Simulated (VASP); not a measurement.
# RbMg3 (I4/mmm) in VASP: further runs

RbMg3 is run at these levels: PBE; tasks: single point.

All numbers are computed with VASP 6.6.1; they aren't measurements. Logs are shortened: lines on timing, memory, paths and dates and some standing lists are left out, and cuts for length are marked.

## (1) The cell of the first run

It takes space group I4/mmm (No. 139, tetragonal). Conventional cell: a = 4.804 Å, b = 4.804 Å, c = 8.964 Å, α = 90.00°, β = 90.00°, γ = 90.00°. Within 4.3 Å of Rb (site symmetry 4/mmm) lie 12 Mg at 3.28 to 3.40 Å. Mg (site symmetry 4/mmm) has 8 Mg at 3.28 Å and 4 Rb at 3.40 Å within 4.3 Å. Within 4.3 Å of Mg (site symmetry -4m2) lie 4 Rb at 3.28 Å and 8 Mg at 3.28 to 3.40 Å.

## (2) Single point, PBE (Li replaced by Rb, lengths x 1.100, strained)

File INCAR:

```
PREC = Accurate
ENCUT = 520
EDIFF = 1E-7
ISMEAR = 0
SIGMA = 0.1
LREAL = F
LASPH = T
NELM = 100
ALGO = Normal
ISIF = 2
LWAVE = F
LCHARG = T
GGA = PE
LELF = T
LVHAR = T
NBANDS = 16
```

File KPOINTS:

```
regular mesh
0
Gamma
  6 6 6
```

File POSCAR:

```
RbMg3
1.0
   -2.4017702347      2.4017702347      4.4821941235
    2.4017702347     -2.4017702347      4.4821941235
    2.4017702347      2.4017702347     -4.4821941235
Rb Mg
1 3
Direct
    0.0000000000      0.0000000000      0.0000000000
    0.5000000000      0.5000000000      0.0000000000
    0.2500000000      0.7500000000      0.5000000000
    0.7500000000      0.2500000000      0.5000000000
```

Potentials or basis: VASP PAW PBE potentials, release 64 (Rb_sv, Mg).

Run with:

```console
$ cat potpaw_PBE.64/Rb_sv/POTCAR potpaw_PBE.64/Mg/POTCAR > POTCAR
$ mpirun -np 1 vasp_std > vasp.out
```

OUTCAR:

```text
PREC = Accurate
   ENCUT = 520
   EDIFF = 1E-7
   ISMEAR = 0
   LREAL = F
   LASPH = T
   NELM = 100
   ISIF = 2
   GGA = PE

 ion  position               nearest neighbor table
   1  0.000  0.000  0.000-   4 3.28   3 3.28   3 3.28   4 3.28   3 3.28   4 3.28   4 3.28   3 3.28
                             2 3.40   2 3.40   2 3.40   2 3.40   2 4.48   2 4.48
   2  0.500  0.500  0.000-   3 3.28   4 3.28   3 3.28   4 3.28   3 3.28   4 3.28   3 3.28   4 3.28
                             1 3.40   1 3.40   1 3.40   1 3.40   1 4.48   1 4.48
   3  0.250  0.750  0.500-   1 3.28   2 3.28   1 3.28   2 3.28   1 3.28   2 3.28   1 3.28   2 3.28
                             4 3.40   4 3.40   4 3.40   4 3.40
   4  0.750  0.250  0.500-   2 3.28   1 3.28   1 3.28   2 3.28   1 3.28   2 3.28   2 3.28   1 3.28
                             3 3.40   3 3.40   3 3.40   3 3.40

  LATTYP: Found a body centered tetragonal cell.
 ALAT       =     4.8035404694
 C/A-ratio  =     1.8662043766

  Lattice vectors:

 A1 = (  -2.4017702347,   2.4017702347,   4.4821941235)
 A2 = (   2.4017702347,  -2.4017702347,   4.4821941235)
 A3 = (   2.4017702347,   2.4017702347,  -4.4821941235)

Analysis of symmetry for initial positions (statically):
=====================================================================
 Subroutine PRICEL returns:
 Original cell was already a primitive cell.

 Routine SETGRP: Setting up the symmetry group for a
 body centered tetragonal supercell.

 Subroutine GETGRP returns: Found 16 space group operations
 (whereof 16 operations were pure point group operations)
 out of a pool of 16 trial point group operations.

The static configuration has the point symmetry D_4h.

Analysis of symmetry for dynamics (positions and initial velocities):
=====================================================================
 Subroutine PRICEL returns:
 Original cell was already a primitive cell.

 Routine SETGRP: Setting up the symmetry group for a
 body centered tetragonal supercell.

 Subroutine GETGRP returns: Found 16 space group operations
 (whereof 16 operations were pure point group operations)
 out of a pool of 16 trial point group operations.

The dynamic configuration has the point symmetry D_4h.

 Subroutine INISYM returns: Found 16 space group operations
 (whereof 16 operations are pure point group operations),
 and found     1 'primitive' translations

----------------------------------------------------------------------------------------

                                     Primitive cell

  volume of cell :     103.4222

  direct lattice vectors                    reciprocal lattice vectors
    -2.401770235  2.401770235  4.482194124     0.000000000  0.208179780  0.111552509
     2.401770235 -2.401770235  4.482194124     0.208179780  0.000000000  0.111552509
     2.401770235  2.401770235 -4.482194124     0.208179780  0.208179780  0.000000000

  length of vectors
     5.623794509  5.623794509  5.623794509     0.236183791  0.236183791  0.294410669

  position of ions in fractional coordinates (direct lattice)
     0.000000000  0.000000000  0.000000000
     0.500000000  0.500000000  0.000000000
     0.250000000  0.750000000  0.500000000
     0.750000000  0.250000000  0.500000000

  ion indices of the primitive-cell ions
   primitive index   ion index
                 1           1
                 2           2
                 3           3
                 4           4

----------------------------------------------------------------------------------------

 KPOINTS: regular mesh

Automatic generation of k-mesh.
 Grid dimensions read from file:
 generate k-points for:    6    6    6

 Generating k-lattice:

  Cartesian coordinates                     Fractional coordinates (reciprocal lattice)
     0.000000000  0.034696630  0.018592085     0.166666667  0.000000000 -0.000000000
     0.034696630  0.000000000  0.018592085     0.000000000  0.166666667 -0.000000000
     0.034696630  0.034696630  0.000000000     0.000000000  0.000000000  0.166666667

  Length of vectors
     0.039363965  0.039363965  0.049068445

  Shift w.r.t. Gamma in fractional coordinates (k-lattice)
     0.000000000  0.000000000  0.000000000

 Subroutine IBZKPT returns following result:
 ===========================================

 Found     30 irreducible k-points:

 Following reciprocal coordinates:
            Coordinates               Weight
  0.000000  0.000000  0.000000      1.000000
  0.166667 -0.000000  0.000000      8.000000
  0.333333 -0.000000  0.000000      8.000000
  0.500000 -0.000000  0.000000      4.000000
  0.166667  0.166667  0.000000      8.000000
  0.333333  0.166667  0.000000     16.000000
[... 16 lines left out ...]
 -0.333333 -0.333333  0.166667      8.000000
 -0.166667 -0.333333  0.166667      8.000000
 [... further k-points ...]
   k-points           NKPTS =     30   k-points in BZ     NKDIM =     30   number of bands    NBANDS=     16
   number of dos      NEDOS =    301   number of ions     NIONS =      4
   total plane-waves  NPLWV =  74088
   dimension x,y,z NGX =    42 NGY =   42 NGZ =   42
   dimension x,y,z NGXF=    84 NGYF=   84 NGZF=   84
   ions per type =               1   3
   NGX,Y,Z   is equivalent  to a cutoff of  12.42, 12.42, 12.42 a.u.
   NGXF,Y,Z  is equivalent  to a cutoff of  24.83, 24.83, 24.83 a.u.
 SYSTEM =  unknown system
   PREC   = accura    normal or accurate (medium, high low for compatibility)
   ISTART =      0    job   : 0-new  1-cont  2-samecut
   ICHARG =      2    charge: 1-file 2-atom 10-const
   ISPIN  =      1    spin polarized calculation?
   LNONCOLLINEAR =      F non collinear calculations
   LSORBIT =      F    spin-orbit coupling
   LASPH  =      T    aspherical Exc in radial PAW
   ENCUT  =  520.0 eV  38.22 Ry    6.18 a.u.  10.46 10.46 10.46*2*pi/ulx,y,z
   NELM   =    100;   NELMIN=  2; NELMDL= -5     # of ELM steps
   EDIFF  = 0.1E-06   stopping-criterion for ELM
   LREAL  =      F    real-space projection
   EDIFFG = 0.1E-05   stopping-criterion for IOM
   NSW    =      0    number of steps for IOM
   IBRION =     -1    ionic relax: 0-MD 1-quasi-New 2-CG
   NFREE  =      0    steps in history (QN), initial steepest desc. (CG)
   ISIF   =      2    stress and relaxation
   ISYM   =      2    0-nonsym 1-usesym 2-fastsym
   POTIM  = 0.5000    time-step for ionic-motion
   TEBEG  =    0.0;   TEEND  =   0.0 temperature during run
   PSTRESS=    0.0 pullay stress
   NELECT =      15.0000    total number of electrons
   NUPDOWN=      -1.0000    fix difference up-down
   EMIN   =  10.00;   EMAX   =-10.00  energy-range for DOS
   EFERMI =   0.00;   METHOD = LEGACY
   ISMEAR =     0;   SIGMA  =   0.10  broadening in eV -4-tet -1-fermi 0-gaus
   EFERMI_NEDOS =   21; number of points for ismear=-14 and -15
   IALGO  =     38    algorithm
   IMIX   =      4    mixing-type and parameters
     AMIX     =   0.40;   BMIX     =  1.00
     AMIX_MAG =   1.60;   BMIX_MAG =  1.00
  volume/ion in A,a.u.               =      25.86       174.48
  Fermi-wavevector in a.u.,A,eV,Ry     =   0.860137  1.625422 10.066064  0.739835
  Thomas-Fermi vector in A             =   1.977596
   LORBIT       =      0    0 simple, 1 ext, 2 COOP (PROOUT), +10 PAW based schemes
   GGA     = PE    functional components
   LHFCALC =     F    Hartree Fock is set to
   AEXX    =    0.0000 exact exchange contribution
   IVDW    =     0    specifies the selected vdW correction
   LEPSILON=     F    determine dielectric tensor
   LRPA    =     F    only Hartree local field effects (RPA)
 non-spin polarized calculation
 Gauss-broadening in eV      SIGMA  =   0.10
  energy-cutoff  :      520.00
  volume of cell :      103.42
 maximum number of plane-waves:      2828
 NGX is ok and might be reduce to    42
   NGX = 21   NGY = 21   NGZ = 21

 number of electron      15.0000000 magnetization

 Free energy of the ion-electron system (eV)
  ---------------------------------------------------
  ext. energy  EPLUGINS =         0.00000000
  ---------------------------------------------------
  free energy    TOTEN  =        -3.71979560 eV

  energy without entropy =       -3.70682279  energy(sigma->0) =       -3.71330920

 E-fermi :   2.5287     XC(G=0):  -8.5071

 val. band max:        2.4985270742   @ k =   0.5000   0.1667   0.0000
 cond. band min:       2.5464940228   @ k =   0.5000   0.3333   0.0000
 fundamental gap:      0.0479669486
 Fermi energy:         2.5286950206

 k-point     1 :       0.0000    0.0000    0.0000
  band No.  band energies     occupation
      1     -24.9996      2.00000
      2      -9.3319      2.00000
      3      -9.2420      2.00000
      4      -9.2420      2.00000
      5      -3.1794      2.00000
      6       3.1170      0.00000
[... 8 lines left out ...]
     15       7.0699      0.00000
     16       8.2751      0.00000

 k-point     2 :       0.1667   -0.0000    0.0000
  band No.  band energies     occupation
      1     -24.9982      2.00000
      2      -9.3435      2.00000
      3      -9.2894      2.00000
      4      -9.2404      2.00000
      5      -2.8772      2.00000
      6       1.7937      2.00000
[... 8 lines left out ...]
     15       7.2310      0.00000
     16       8.8355      0.00000

 k-point     3 :       0.3333   -0.0000    0.0000
  band No.  band energies     occupation
      1     -24.9956      2.00000
      2      -9.4062      2.00000
      3      -9.3390      2.00000
      4      -9.2372      2.00000
      5      -2.0583      2.00000
      6       0.3942      2.00000
[... 8 lines left out ...]
     15       8.2294      0.00000
     16       8.8981      0.00000
[... 362 lines left out ...]
 k-point    23 :      -0.3333   -0.3333    0.1667
  band No.  band energies     occupation
      1     -24.9959      2.00000
      2      -9.4103      2.00000
      3      -9.2944      2.00000
      4      -9.2929      2.00000
      5      -1.7748      2.00000
      6       0.3341      2.00000
[... 8 lines left out ...]
     15       8.1552      0.00000
     16       8.5973      0.00000

 k-point    24 :      -0.1667   -0.3333    0.1667
  band No.  band energies     occupation
      1     -24.9974      2.00000
      2      -9.3942      2.00000
      3      -9.2932      2.00000
      4      -9.2474      2.00000
      5      -2.3726      2.00000
      6       0.8393      2.00000
[... 8 lines left out ...]
     15       7.4186      0.00000
     16       8.4217      0.00000

 [... further k-points ...]

------------------------ aborting loop because EDIFF is reached ----------------------------------------

  FORCE on cell =-STRESS in cart. coord.  units (eV):
  Direction    XX          YY          ZZ          XY          YZ          ZX
  --------------------------------------------------------------------------------------
  -------------------------------------------------------------------------------------
  Total        4.5655646      4.5655646      2.7559893      0.0000000     -0.0000000      0.0000000
  in kB       70.7280214     70.7280214     42.6947571      0.0000000     -0.0000000      0.0000000
  external PRESSURE =      61.3836000 kB  Pullay stress =       0.0000000 kB

 VOLUME and BASIS-vectors are now :
 -----------------------------------------------------------------------------
  energy-cutoff  :      520.00
  volume of cell :      103.42
      direct lattice vectors                 reciprocal lattice vectors
    -2.401770235  2.401770235  4.482194124     0.000000000  0.208179780  0.111552509
     2.401770235 -2.401770235  4.482194124     0.208179780  0.000000000  0.111552509
     2.401770235  2.401770235 -4.482194124     0.208179780  0.208179780  0.000000000

 POSITION                                       TOTAL-FORCE (eV/Angst)
 -----------------------------------------------------------------------------------
      0.00000      0.00000      0.00000         0.000000     -0.000000      0.000000
      0.00000      0.00000      4.48219         0.000000     -0.000000      0.000000
      2.40177      0.00000      2.24110         0.000000      0.000000      0.000000
      0.00000      2.40177      2.24110        -0.000000     -0.000000     -0.000000
 -----------------------------------------------------------------------------------
    total drift:                               -0.000000     -0.000000      0.000000

  FREE ENERGIE OF THE ION-ELECTRON SYSTEM (eV)
  ---------------------------------------------------
  free  energy   TOTEN  =        -3.7197956042 eV

  energy  without entropy=       -3.7068227941  energy(sigma->0) =       -3.71330920
```

Wall time 37 s (1 thread of AMD EPYC 9R45 (Zen 5), shared host); peak memory 0.24 GiB.

Results:

```
Free energy            : -3.7198 eV
Pressure               : 6.1 GPa
Band gap on the k mesh : zero (an odd number of electrons rules out a gap without spin polarisation)
```

Stress tensor (GPa, compression positive):
```
7.07 0.00 0.00
0.00 7.07 0.00
0.00 0.00 4.27
```

Caveat: the cell differs from its parent crystal (Li replaced by Rb, lengths x 1.100, strained); the cell stands under pressure.

(Continued in part 2 of 2.)

The gap in the log of VASP goes by the Fermi energy; the results here count the filled bands.